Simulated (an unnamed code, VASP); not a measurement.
# Sn2Ir: VASP beside the unnamed code

Wanted: the spread between two codes on one cell, functional and k mesh. The cell comes out of the VASP series on this material, whose earlier steps may have relaxed, scaled or displaced it; both programs get it as it stands.

Program: the unnamed code. Level of theory: plane waves, with VASP 6.6.1 beside it; relaxation of cell and atoms at r2SCAN with rVV10. Results are calculated unless marked as measured.

## Step 1: Starting point

It takes space group Fm-3m (No. 225, cubic). The conventional cell has a = 6.356 Å, b = 6.356 Å, c = 6.356 Å, α = 90.00°, β = 90.00°, γ = 90.00°. Ir has 8 Sn at 2.75 Å nearest. Sn has 4 Ir at 2.75 Å nearest. Farther neighbours are not listed.

Coordinates:

```cif
data_structure
_symmetry_space_group_name_H-M 'P 1'
_symmetry_Int_Tables_number 1
_cell_length_a 4.4940
_cell_length_b 4.4940
_cell_length_c 4.4940
_cell_angle_alpha 60.000
_cell_angle_beta 60.000
_cell_angle_gamma 60.000
_cell_volume 64.18
loop_
_atom_site_label
_atom_site_type_symbol
_atom_site_fract_x
_atom_site_fract_y
_atom_site_fract_z
_atom_site_occupancy
Ir1 Ir 0.00000 0.00000 0.00000 1
Sn2 Sn 0.75000 0.75000 0.75000 1
Sn3 Sn 0.25000 0.25000 0.25000 1
```

## Step 2: unnamed code: relaxation of cell and atoms, r2SCAN with rVV10

The unnamed code runs on its default PAW (the set named soft_2) files.

The relaxed volume is the usual yardstick between codes: its relative difference is about their pressure difference at one cell divided by the bulk modulus.

The input, input.yaml:

```yaml
crystal:
  lattice:
    - [0.0, 3.1777653907, 3.1777653907]
    - [3.1777653907, 0.0, 3.1777653907]
    - [3.1777653907, 3.1777653907, 0.0]
  atoms:
    - { symbol: Ir, position: [0.0, 0.0, 0.0] }
    - { symbol: Sn, position: [0.75, 0.75, 0.75] }
    - { symbol: Sn, position: [0.25, 0.25, 0.25] }
hamiltonian:
  xc: r2scan
  pseudopotentials: { kind: paw }
  dispersion: rvv10
kpoints:
  mp_grid: { grid: [10, 10, 10] }
scf:
  occupations: { method: methfessel_paxton, width: 0.15 }
relax:
  f_tol: 0.01
  max_steps: 60
  cell: { stress_tol: 0.05 }
output:
  forces: true
  stress: true
```

Launch:

```
> dft run input.yaml --threads 4 --pin off --max-ram 9216MiB --backend cpu --events-out ev --progress --plain --runs-dir out
```

Numbers of over 12 decimals in the logs are rounded to 6 here.

The log of the run:

```text
Engine: dft, aarch64-unknown-linux-gnu
Pseudopotentials: kind: paw
Pseudopotential: Ir, paw, valence charge 17, recommended cutoff 500 eV (meta_gga), Ir.paw
Pseudopotential: Sn, paw, valence charge 14, recommended cutoff 500 eV (meta_gga), Sn.paw
Functional definition: r2SCAN+rVV10
  parameter k0 = 0.174
  parameter k1 = 0.065
  parameter a1 = 4.9479
  exchange = r2scan_x(k0 = k0, k1 = k1, a1 = a1)
  correlation = r2scan_c + rvv10(11.95, 0.0093)
Crystal: 3 atoms, lattice volume = 64.179 Å³
Basis set: ecut = 500 eV, 1639 PW (Γ), exchange–correlation on 160×160×160 points (64 copies of the dense FFT grid, shifted against one another)
Bands: 27, of which v1, the nominal top of the filled ones, is band 23 counted from 1 (22 counted from 0)
Symmetry: 48 space group operations
Space group: Fm-3m (ITA 225), of the structure as read, at distance tolerance 4.0e-5 Å
k-points: 47 of 1000
Non-local potential: Ir, projectors of the file, l = 0: 3, l = 1: 2, l = 2: 2, l = 3: 1
Non-local potential: Sn, projectors of the file, l = 0: 2, l = 1: 2, l = 2: 2, l = 3: 2
PAW form: soft (Blöchl's): semilocal exchange-correlation on the pseudo side does not see the compensation charge
rVV10 density: all electrons in the spheres
PAW frozen core: Ir, regenerated for the run's functional (the file was generated under x = pbe(κ = 0.804, μ = 0.219515), c = pbe(β = 0.066725))
PAW frozen core: Sn, regenerated for the run's functional (the file was generated under x = pbe(κ = 0.804, μ = 0.219515), c = pbe(β = 0.066725))
PAW one-centre angular grid: Ir, 590 points (default); XC on 160 Gauss nodes
PAW one-centre angular grid: Sn, 590 points (default); XC on 249 of its mesh's 2787 points in the sphere
Initial density: superposition of atomic densities (neutral atoms: chi_scale 0, normalization atom), corrected by the library's trained network
Initial wavefunctions: pseudopotential atomic-orbital guess
Functional: x = r2scan, c = r2scan + rvv10(b = 11.95, C = 0.0093); τ floored in thin density (d = 2e-4 eV/Å³)
SCF iter   1: F=—  HF=-24020.157661 eV  |F-HF|=—  |Δ(HF+E_count)|=         —  Δρ=1.07e-2  dr2=1.09e-1  dr2_τ=6.41e-2  ethr=1.77e-3  ⟨swp⟩=5.5  Hψ=5229  notcnv=0
preconditioner: auto → LDOS  [metal: Δε(μ)=0.018 eV  Ē_g=17.716 eV  σ=0.150 eV  W_gap=0.10  n_scr=14 (ndim 8)  ℏωp=28.2 eV  f_vac=0.037  D(μ)=1.64/eV (n_scr^D=14)  β→1.0]
SCF iter   2: F=—  HF=-24020.173058 eV  |F-HF|=—  |Δ(HF+E_count)|=   1.54e-2  S|Δr|=    0.00e0  Δρ=4.84e-3  dr2=1.64e-2  dr2_τ=1.16e-2  ethr=2.43e-4  ⟨swp⟩=2.0  Hψ=2143  notcnv=0  defer=10
SCF iter   3: F=—  HF=-24020.170957 eV  |F-HF|=—  |Δ(HF+E_count)|=   2.10e-3  S|Δr|=    0.00e0  Δρ=1.08e-3  dr2=9.22e-4  dr2_τ=1.76e-4  ethr=3.65e-5  ⟨swp⟩=2.0  Hψ=2258  notcnv=0  defer=10
SCF iter   4: F=—  HF=-24020.170831 eV  |F-HF|=—  |Δ(HF+E_count)|=   1.26e-4  S|Δr|=    0.00e0  Δρ=1.62e-4  dr2=2.37e-5  dr2_τ=6.67e-7  ethr=2.05e-6  ⟨swp⟩=2.2  Hψ=1735  notcnv=0  defer=10
SCF iter   5: F=—  HF=-24020.170827 eV  |F-HF|=—  |Δ(HF+E_count)|=   3.51e-6  S|Δr|=    0.00e0  Δρ=2.93e-5  dr2=3.29e-7  dr2_τ=5.43e-8  ethr=5.28e-8  ⟨swp⟩=2.0  Hψ=1630  notcnv=0  defer=8
SCF iter   6: F=-24020.170827 eV  HF=-24020.170827 eV  |F-HF|=2.47e-8  |Δ(HF+E_count)|=   7.30e-8  S|Δr|=    0.00e0  Δρ=6.77e-6  dr2=1.35e-8  dr2_τ=2.47e-9  ethr=2.22e-10  ⟨swp⟩=5.0  Hψ=4618  notcnv=0
SCF 1 converged in 6 iterations: F = -24020.170827 eV  dr2 = 1.35e-8
  greatest PAW one-centre occupation: 1.002 electrons in one spin orbital (limit 2), on the Ir atom at site 0 (counted from 0), in its partial waves of l = 1
relax step   1: F+E_penalty+E_count = -24020.17082734 eV  Δ(F+E_penalty+E_count) = +0.000e0 eV  max|allowed force component| = 1.234e-17 eV/Å  Δτ_max = 0.0000 Å  P = -0.684 GPa  Ω = 64.179 Å³  (6 SCF iters, dr2 threshold 1.00e-7 eV, accepted)
[...]
relax step   2: F+E_penalty+E_count = -24020.16876432 eV  Δ(F+E_penalty+E_count) = +2.063e-3 eV  max|allowed force component| = 5.551e-17 eV/Å  Δτ_max = 0.0000 Å  P = +1.436 GPa  Ω = 63.170 Å³  energy of the carried Pulay correction = +2.152e-4 eV  (5 SCF iters, dr2 threshold 3.00e-7 eV, rejected (line search))
[...]
relax step   3: F+E_penalty+E_count = -24020.17161424 eV  Δ(F+E_penalty+E_count) = -7.869e-4 eV  max|allowed force component| = 1.079e-16 eV/Å  Δτ_max = 0.0000 Å  P = -0.012 GPa  Ω = 63.850 Å³  energy of the carried Pulay correction = +6.978e-5 eV  (8 SCF iters, accepted)
[...]
relax step   4: F+E_penalty+E_count = -24020.17154935 eV  Δ(F+E_penalty+E_count) = +6.489e-5 eV  max|allowed force component| = 8.943e-17 eV/Å  Δτ_max = 0.0000 Å  P = -0.013 GPa  Ω = 63.850 Å³  stress off target by 1.25e-2 GPa  SCF on the basis re-selected at this cell (its energy is not comparable with the rows above)  (4 SCF iters)
basis re-selected at this cell: Δ(F+E_penalty+E_count) = +6.489e-5 eV, ΔP = -0.001 GPa vs the last step (what re-selecting the basis moved, of the pressure what is left beyond the Pulay correction that the steps carried, after the strain that the cell walked since its last selection, with what the two solves' SCF thresholds leave and, on support functions, any second-order correction that the steps lacked; it is no m [...]
SCF converged after 4 iterations
Stability not checked: this state was not tested for a lower state beside it, because cold or Methfessel-Paxton smearing, or corrected tetrahedra, fill the levels in a way that the test cannot read (fill_not_monotonic; see scf.lower_state_search)
Free energy (F): -24020.171549 eV
Harris-Foulkes:  -24020.171549 eV  (|F-HF|=1.82e-11)
Internal energy: -24020.169162 eV  (E = F + TS)
E sigma→0 (E₀):  -24020.170953 eV
Entropy (-TS):   -0.002387 eV (-0.796 meV/atom)
Fermi energy:    14.609014 eV
--- Per-component energies (eV) ---
  E_band       = -340.494859
  E_kinetic    = 1001.778536
  E_local      = -3266.399189  (includes V_loc(G=0)·N_el)
  E_nonlocal   = 10.811115
  E_hartree    = 1700.555799
  E_xc         = -997.824177
  E_vxc        = -542.598898  (∫ρ·V_xc dr)
  E_paw        = -17576.016892  (= ΣΔE_a)
  E_vpaw       = -979.493806  (= ΣTr[D̂ρ^β])
  E_aug_tail   = -0.000027  (compensation charges beyond the density's cutoff)
  E_vtau       = 34.295791  (kinetic-family band-sum trace: ∫τ·v_τ [+ j·A + Jᵃ·Aᵃ] dr)
  E_ewald      = -4894.228073
  E_core_change = 1.153746  (= ΣΔE_core)
  E_smearing   = -0.002387  (= −TS)
  E_closure    = 0.000000  (closes the sum)
  Σ components = -24020.171549   (vs F -24020.171549, Δ=0.00e0)
--- Forces (eV/Å), atoms counted from 1 ---
  atom   1  Ir     0.00000000    -0.00000000     0.00000000
  atom   2  Sn     0.00000000     0.00000000     0.00000000
  atom   3  Sn    -0.00000000    -0.00000000    -0.00000000
  max |Σ_I F_I| component: 3.70e-17 eV/Å
--- Stress (GPa, compression-positive) ---
       -0.012545       0.000000       0.000000
        0.000000      -0.012545      -0.000000
        0.000000      -0.000000      -0.012545
  P = ⅓ Tr σ = -0.0125 GPa (-0.125 kbar)
--- Relaxed structure (3 steps of the walk, 2 accepted, 1 SCFs on fresh bases) ---
  F+E_penalty+E_count = -24020.17154935 eV   max|allowed force component| = 8.943e-17 eV/Å   (the final SCF, on the basis selected at the relaxed cell)
  cell:  # Å, volume = 63.8504 Å³
    - [0, 3.172327, 3.172327]
    - [3.172327, 0, 3.172327]
    - [3.172327, 3.172327, 0]
  atoms:
    - { symbol: Ir, position: [0, 0, 0] }
    - { symbol: Sn, position: [0.750000, 0.750000, 0.750000] }
    - { symbol: Sn, position: [0.250000, 0.250000, 0.250000] }
```

The job ended after 26 s (4 threads of Arm Neoverse N1, shared host; peak memory 0.73 GiB; 1.7 min of CPU time).

(Part 1 of 2 ends here.)

[Lines on the potential files, build, host, timing and source positions are cut from VASP's logs without a mark.]

[Logs are printed without paths, hosts, clocks, repeated set-up lines and the standing remarks that a program may print on its own settings, such as how far it seeks lower states.]

[Hosts, paths, dates, database ids (printed as entryN), source tags and the programs' standing remarks are cut or masked in the printed files.]
